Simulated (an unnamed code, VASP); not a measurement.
# ZnSe (F-43m): VASP beside the unnamed code, part 2 of 2

Aim: how closely do two programs agree when they are given the same cell, functional and k mesh? The cell is taken from a series of runs on this material, whose earlier steps may have relaxed, scaled, displaced or heated it; both programs get it as it stands.

VASP 6.6.1 and the unnamed code.

So far: Set-up; the unnamed code: single point, r2SCAN; VASP: single point, r2SCAN.

## 3. VASP: single point, r2SCAN (continued)

Level of this step: r2SCAN; plane waves and PAW (Zn, Se) (VASP).

From OUTCAR (step 3):

```text
ion  position               nearest neighbor table
   1  0.000  0.000  0.000-   2 2.45   2 2.45   2 2.45   2 2.45
   2  0.250  0.250  0.250-   1 2.45   1 2.45   1 2.45   1 2.45

  LATTYP: Found a face centered cubic cell.
 ALAT       =     5.6648850000

 Subroutine GETGRP returns: Found  6 space group operations
 (whereof  6 operations were pure point group operations)

The static configuration has the point symmetry C_3v.

   k-points           NKPTS =    216   k-points in BZ     NKDIM =    216   number of bands    NBANDS=     15

   dimension x,y,z NGX =    28 NGY =   28 NGZ =   28
   dimension x,y,z NGXF=    56 NGYF=   56 NGZF=   56

   ENCUT  =  440.0 eV  32.34 Ry    5.69 a.u.   6.85  6.85  6.85*2*pi/ulx,y,z

   NELECT =      18.0000    total number of electrons

 k-points in reciprocal lattice and weights: Points of the shifted mesh
   0.08333333  0.08333333  0.08333333       0.005
   0.08333333  0.08333333  0.25000000       0.005
   0.08333333  0.08333333  0.41666667       0.005
   0.08333333  0.08333333  0.58333333       0.005
   0.08333333  0.08333333  0.75000000       0.005
   0.08333333  0.08333333  0.91666667       0.005
   0.08333333  0.25000000  0.08333333       0.005
   0.08333333  0.25000000  0.25000000       0.005
   0.08333333  0.25000000  0.41666667       0.005
[...]
0.91666667  0.91666667  0.75000000       0.005
   0.91666667  0.91666667  0.91666667       0.005

 average (electrostatic) potential at core
       1 -42.6498       2 -60.4106

 E-fermi :   2.4851

 k-point     1 :       0.0833    0.0833    0.0833
  band No.  band energies     occupation
    ...
      5      -4.9808      2.00000
      6      -4.9808      2.00000
      7       0.6239      2.00000
      8       1.2410      2.00000
      9       1.2410      2.00000
     10       3.7292      0.00000
     11       7.5567      0.00000
     12       7.7500      0.00000
     13       7.7500      0.00000
     14      12.3745      0.00000
    ...

 k-point     2 :       0.0833    0.0833    0.2500
  band No.  band energies     occupation
    ...
      5      -4.9896      2.00000
      6      -4.9735      2.00000
      7      -1.0274      2.00000
      8       0.5240      2.00000
      9       1.0746      2.00000
     10       4.8308      0.00000
     11       7.5232      0.00000
     12       8.0668      0.00000
     13       8.5450      0.00000
     14      11.6251      0.00000
    ...

 k-point     3 :       0.0833    0.0833    0.4167
  band No.  band energies     occupation
    ...
      5      -4.9802      2.00000
      6      -4.9581      2.00000
      7      -3.0545      2.00000
      8       0.0731      2.00000
      9       0.6083      2.00000
     10       4.8688      0.00000
     11       8.1276      0.00000
     12       8.3323      0.00000
     13       9.5945      0.00000
     14      12.5756      0.00000
    ...

  Total       -0.0142071     -0.0142071     -0.0142071      0.0062568      0.0062568      0.0062568
  in kB       -0.5008460     -0.5008460     -0.5008460      0.2205727      0.2205727      0.2205727
  external PRESSURE =      -0.5008460 kB  Pullay stress =       0.0000000 kB

  energy-cutoff  :      440.00
  volume of cell :       45.45
      direct lattice vectors                 reciprocal lattice vectors
     0.000000000  2.832442500  2.832442500    -0.176526090  0.176526090  0.176526090
     2.832442500  0.000000000  2.832442500     0.176526090 -0.176526090  0.176526090
     2.832442500  2.832442500  0.000000000     0.176526090  0.176526090 -0.176526090

 POSITION                                       TOTAL-FORCE (eV/Angst)
 -----------------------------------------------------------------------------------
      0.00124      0.00124      0.00124        -0.011379     -0.011379     -0.011379
      1.41498      1.41498      1.41498         0.011379      0.011379      0.011379
 -----------------------------------------------------------------------------------
    total drift:                                0.002265      0.002265      0.002265

  FREE ENERGIE OF THE ION-ELECTRON SYSTEM (eV)
  ---------------------------------------------------
  free  energy   TOTEN  =       -24.9058607138 eV

  energy  without entropy=      -24.9058607138  energy(sigma->0) =      -24.90586071

 total charge
# of ion       s       p       d       tot
------------------------------------------
    1        0.512   0.444   9.803  10.759
    2        1.430   2.484   0.030   3.944
--------------------------------------------------
tot          1.942   2.928   9.833  14.704

[... 3 further parts left out ...]
```

The run ends at a pressure of -0.05 GPa, with forces up to 0.020 eV/Å.

## 4. Differences

Known differences besides the potentials themselves: VASP keeps PBE cores, the unnamed code makes them for the functional; the data sets hold 28 valence electrons in the unnamed code (on its PAW soft_1 files) and 18 in VASP; the cutoff is 500 eV in the unnamed code and 440 eV in VASP. Total energies have different zeros and are not compared.

Both answers:

| quantity | unnamed code | VASP | difference |
| --- | --- | --- | --- |
| gap on the k mesh (eV) | 2.480 | 2.488 | -0.008 |

A gap on the mesh is an upper bound, since the band edges may lie between its points.

## 5. Summary of results

| Quantity | Value |
| --- | --- |
| difference in gap on the k mesh (single point, r2SCAN) | -0.0082 eV |

The difference in gap on the k mesh is -0.0082 eV (single point, r2SCAN), within the 0.08 eV picked in this series as the mark of a large difference. The data sets hold unlike numbers of valence electrons (28 in the unnamed code and 18 in VASP), so part of the differences may come from the potentials. Such differences can come from data sets, numerical settings and the points named under the comparisons, not from the functional's error against experiment.

Run times and hardware (r2SCAN, ZnSe, 2 atoms, k-mesh 6×6×6), on shared hosts:

| program | run | cutoff | hardware | wall time |
| --- | --- | --- | --- | --- |
| VASP | SCF | 440 eV | 1 MPI rank of Intel Xeon Platinum 8259CL at 2.50GHz (Skylake/Cascade Lake) | not given |
| unnamed code | SCF and bands | 500 eV | 1 × NVIDIA GB200 (shared by up to 2 runs) with 32 threads of Arm Neoverse V2 | 1.9 s |

[Lines on the potential files, build, host, timing and source positions are cut from VASP's logs without a mark.]

[Logs are printed without paths, hosts, clocks, repeated set-up lines and the standing remarks that a program may print on its own settings, such as how far it seeks lower states.]

[Hosts, paths, dates, database ids (printed as entryN), source tags and the programs' standing remarks are cut or masked in the printed files.]

[VASP runs that did not converge can be left out without a line of their own.]
